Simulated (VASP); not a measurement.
# BAs (F-43m) in VASP: further runs, part 2 of 2

VASP 6.6.1. The steps go on from the part before.

### 4 Single point, LDA (biaxial strain +1%)

INCAR reads:

```
PREC = Accurate ; ENCUT = 520
EDIFF = 1E-6 ; ISMEAR = 0
SIGMA = 0.01 ; LREAL = F
LASPH = T ; NELM = 80
ALGO = Normal ; ISIF = 2
LWAVE = F ; LCHARG = F
NBANDS = 11 ; LUSENCCL = F
```

KPOINTS reads:

```
Automatic mesh
0
Gamma
  6 6 6
```

POSCAR reads:

```
BAs
1.0
   -1.7058137924     -0.9848520522      2.7526263498
    1.7058137924     -0.9848520522      2.7526263498
    0.0000000000      1.9697041044      2.7526263498
B As
1 1
Direct
    0.0003190129      0.0003190129      0.0003190129
    0.7496809871      0.7496809871      0.7496809871
```

Potentials or basis: VASP PAW LDA potentials, release 64 (B, As).

On the command line:

```console
$ cat potpaw_LDA.64/B/POTCAR potpaw_LDA.64/As/POTCAR > POTCAR
$ mpirun -np 1 vasp_std > vasp.out
```

OUTCAR:

```text
PREC = Accurate
   ENCUT = 520
   EDIFF = 1E-6
   ISMEAR = 0
   LREAL = F
   LASPH = T
   NELM = 80
   ISIF = 2

 ion  position               nearest neighbor table
   1  0.000  0.000  0.000-   2 2.07   2 2.08   2 2.08   2 2.08
   2  0.750  0.750  0.750-   1 2.07   1 2.08   1 2.08   1 2.08

  LATTYP: Found a trigonal (rhomboedric) cell.
 ALAT       =     3.3847726778
 COS(alpha) =     0.4920344899

  Lattice vectors:

 A1 = (  -1.7058137924,  -0.9848520522,   2.7526263498)
 A2 = (   1.7058137924,  -0.9848520522,   2.7526263498)
 A3 = (   0.0000000000,   1.9697041044,   2.7526263498)

Analysis of symmetry for initial positions (statically):
=====================================================================
 Subroutine PRICEL returns:
 Original cell was already a primitive cell.

 Routine SETGRP: Setting up the symmetry group for a
 trigonal (rhombohedral) supercell.

 Subroutine GETGRP returns: Found  6 space group operations
 (whereof  6 operations were pure point group operations)
 out of a pool of 12 trial point group operations.

The static configuration has the point symmetry C_3v.

Analysis of symmetry for dynamics (positions and initial velocities):
=====================================================================
 Subroutine PRICEL returns:
 Original cell was already a primitive cell.

 Routine SETGRP: Setting up the symmetry group for a
 trigonal (rhombohedral) supercell.

 Subroutine GETGRP returns: Found  6 space group operations
 (whereof  6 operations were pure point group operations)
 out of a pool of 12 trial point group operations.

The dynamic configuration has the point symmetry C_3v.

 Subroutine INISYM returns: Found  6 space group operations
 (whereof  6 operations are pure point group operations),
 and found     1 'primitive' translations

----------------------------------------------------------------------------------------

                                     Primitive cell

[... 118 lines left out ...]
   IVDW    =     0    specifies the selected vdW correction
   LEPSILON=     F    determine dielectric tensor
   LRPA    =     F    only Hartree local field effects (RPA)
 non-spin polarized calculation
 Gauss-broadening in eV      SIGMA  =   0.01
  energy-cutoff  :      520.00
  volume of cell :       27.75
 maximum number of plane-waves:       757
 NGX is ok and might be reduce to    28
   NGX = 13   NGY = 13   NGZ = 13

 number of electron       8.0000000 magnetization

 Free energy of the ion-electron system (eV)
  ---------------------------------------------------
  ext. energy  EPLUGINS =         0.00000000
  ---------------------------------------------------
  free energy    TOTEN  =       -12.88675617 eV

  energy without entropy =      -12.88675617  energy(sigma->0) =      -12.88675617

 E-fermi :   6.0862     XC(G=0): -10.7076

 val. band max:        6.0154586306   @ k =   0.0000   0.0000   0.0000
 cond. band min:       7.1932832377   @ k =   0.3333   0.3333   0.0000
 fundamental gap:      1.1778246071
 Fermi energy:         6.0861628000

 k-point     1 :       0.0000    0.0000    0.0000
  band No.  band energies     occupation
      1      -9.2558      2.00000
      2       5.9350      2.00000
      3       5.9350      2.00000
      4       6.0155      2.00000
      5       9.1247      0.00000
      6       9.1247      0.00000
      7       9.2847      0.00000
      8      10.4530      0.00000
      9      15.2283      0.00000
     10      18.9177      0.00000
     11      18.9177      0.00000
[... 309 lines left out ...]
 k-point    24 :      -0.3333    0.5000    0.1667
  band No.  band energies     occupation
      1      -5.0989      2.00000
      2      -2.0403      2.00000
      3       0.8913      2.00000
      4       1.0903      2.00000
      5       9.6355      0.00000
      6       9.8809      0.00000
      7      14.3811      0.00000
      8      14.6896      0.00000
      9      17.9570      0.00000
     10      21.2612      0.00000
     11      21.5750      0.00000

 [... further k-points ...]

------------------------ aborting loop because EDIFF is reached ----------------------------------------

  FORCE on cell =-STRESS in cart. coord.  units (eV):
  Direction    XX          YY          ZZ          XY          YZ          ZX
  --------------------------------------------------------------------------------------
  -------------------------------------------------------------------------------------
  Total       -1.1261836     -1.1261836     -0.5402121      0.0000000      0.0000000      0.0000000
  in kB      -65.0307351    -65.0307351    -31.1941915      0.0000000      0.0000000      0.0000000
  external PRESSURE =     -53.7518872 kB  Pullay stress =       0.0000000 kB

 VOLUME and BASIS-vectors are now :
 -----------------------------------------------------------------------------
  energy-cutoff  :      520.00
  volume of cell :       27.75
      direct lattice vectors                 reciprocal lattice vectors
    -1.705813792 -0.984852052  2.752626350    -0.293115229 -0.169230156  0.121096470
     1.705813792 -0.984852052  2.752626350     0.293115229 -0.169230156  0.121096470
     0.000000000  1.969704104  2.752626350     0.000000000  0.338460312  0.121096470

 POSITION                                       TOTAL-FORCE (eV/Angst)
 -----------------------------------------------------------------------------------
      0.00000      0.00000      0.00263         0.000000      0.000000      0.002222
      0.00000      0.00000      6.19077         0.000000      0.000000     -0.002222
 -----------------------------------------------------------------------------------
    total drift:                               -0.000000      0.000000     -0.000116

  FREE ENERGIE OF THE ION-ELECTRON SYSTEM (eV)
  ---------------------------------------------------
  free  energy   TOTEN  =       -12.8867561747 eV

  energy  without entropy=      -12.8867561747  energy(sigma->0) =      -12.88675617
```

stdout:

```text
Offloading initialized ...    1 GPUs detected
 POSCAR found type information on POSCAR B As
 POSCAR found :  2 types and       2 ions
 scaLAPACK will be used selectively (only on CPU)
 LDA part: xc-table for (Slater(with rela. corr.)+CA(PZ))
 , standard interpolation
 POSCAR, INCAR and KPOINTS ok, starting setup
 FFT: planning ... GRIDC
 FFT: planning ... GRID_SOFT
 FFT: planning ... GRID
 WAVECAR not read
 entering main loop
```

It took 34 s on 1 × NVIDIA H100 80GB with 1 thread of AMD EPYC 7R13 (Zen 3), shared host; peak memory 1.2 GiB.

Results:

```
Free energy            : -12.8868 eV
Pressure               : -5.4 GPa
Band gap on the k mesh : 1.18 eV, indirect (least direct gap 3.11 eV)
```

Forces in eV/Å, atoms in the order of the input:
```
B    0.000  0.000  0.002
As   0.000  0.000 -0.002
```

A k mesh can miss the band edges.

### 5 Single point, LDA (biaxial strain +0.5%)

INCAR reads:

```
SYSTEM = BAs
PREC = Accurate
ENCUT = 520
EDIFF = 1E-6
ISMEAR = 0
SIGMA = 0.01
LREAL = .False.
LASPH = .True.
NELM = 80
ALGO = Normal
ISIF = 2
LWAVE = .False.
LCHARG = .False.
GGA = CA
NBANDS = 11
LUSENCCL = .False.
```

KPOINTS reads:

```
regular mesh
0
Gamma
  6 6 6
  0 0 0
```

POSCAR reads:

```
BAs
1.0
   -1.6973691697     -0.9799765470      2.7552938619
    1.6973691697     -0.9799765470      2.7552938619
    0.0000000000      1.9599530940      2.7552938619
B As
1 1
Direct
    0.0001635665      0.0001635665      0.0001635665
    0.7498364335      0.7498364335      0.7498364335
```

On the command line:

```console
$ cat potpaw_LDA.64/B/POTCAR potpaw_LDA.64/As/POTCAR > POTCAR
$ mpirun -np 1 vasp_std > vasp.out
```

Wall time 32 s (1 × NVIDIA H100 80GB with 1 thread of AMD EPYC 7R13 (Zen 3), shared host); peak memory 1.2 GiB.

It converged, with:

```
Free energy            : -12.8959 eV
Pressure               : -4.2 GPa
Band gap on the k mesh : 1.20 eV, indirect (least direct gap 3.18 eV)
```

Stress tensor (GPa, compression positive):
```
-4.82  0.00  0.00
 0.00 -4.82  0.00
 0.00  0.00 -3.09
```

Levels at points of the mesh, in eV from the valence-band top:
| k point | band 1 | band 2 | band 3 | band 4 | band 5 | band 6 | band 7 | band 8 | band 9 |
| --- | --- | --- | --- | --- | --- | --- | --- | --- | --- |
| (0.00, 0.00, 0.00) | -15.33 | -0.04 | -0.04 | 0.00 | 3.18 | 3.18 | 3.26 | 4.56 | 9.28 |
| (0.50, 0.00, 0.00) | -12.52 | -8.72 | -1.83 | -1.81 | 2.63 | 4.69 | 4.74 | 8.65 | 12.37 |
| (0.50, 0.50, 0.00) | -11.24 | -8.41 | -4.10 | -4.04 | 1.30 | 1.41 | 11.11 | 11.13 | 12.54 |
| (0.50, 0.50, 0.50) | -12.46 | -8.72 | -1.87 | -1.87 | 2.53 | 4.67 | 4.67 | 8.61 | 12.39 |

A k mesh can miss the band edges.

### 6 The runs side by side

```csv
cell,gap on the mesh (eV),pressure (GPa)
as given,1.22,-3.1
biaxial strain -1%,1.17,-0.5
biaxial strain +1%,1.18,-5.4
biaxial strain +0.5%,1.20,-4.2
```

Alike in all rows: task single point; level LDA; potentials or basis VASP PAW LDA potentials, release 64 (B, As); no spin polarisation; k mesh 6 × 6 × 6; cutoff (eV) 520; smearing gaussian 0.01 eV.

Total energies depend on the potentials used, so only differences within one code and one set of settings carry meaning.
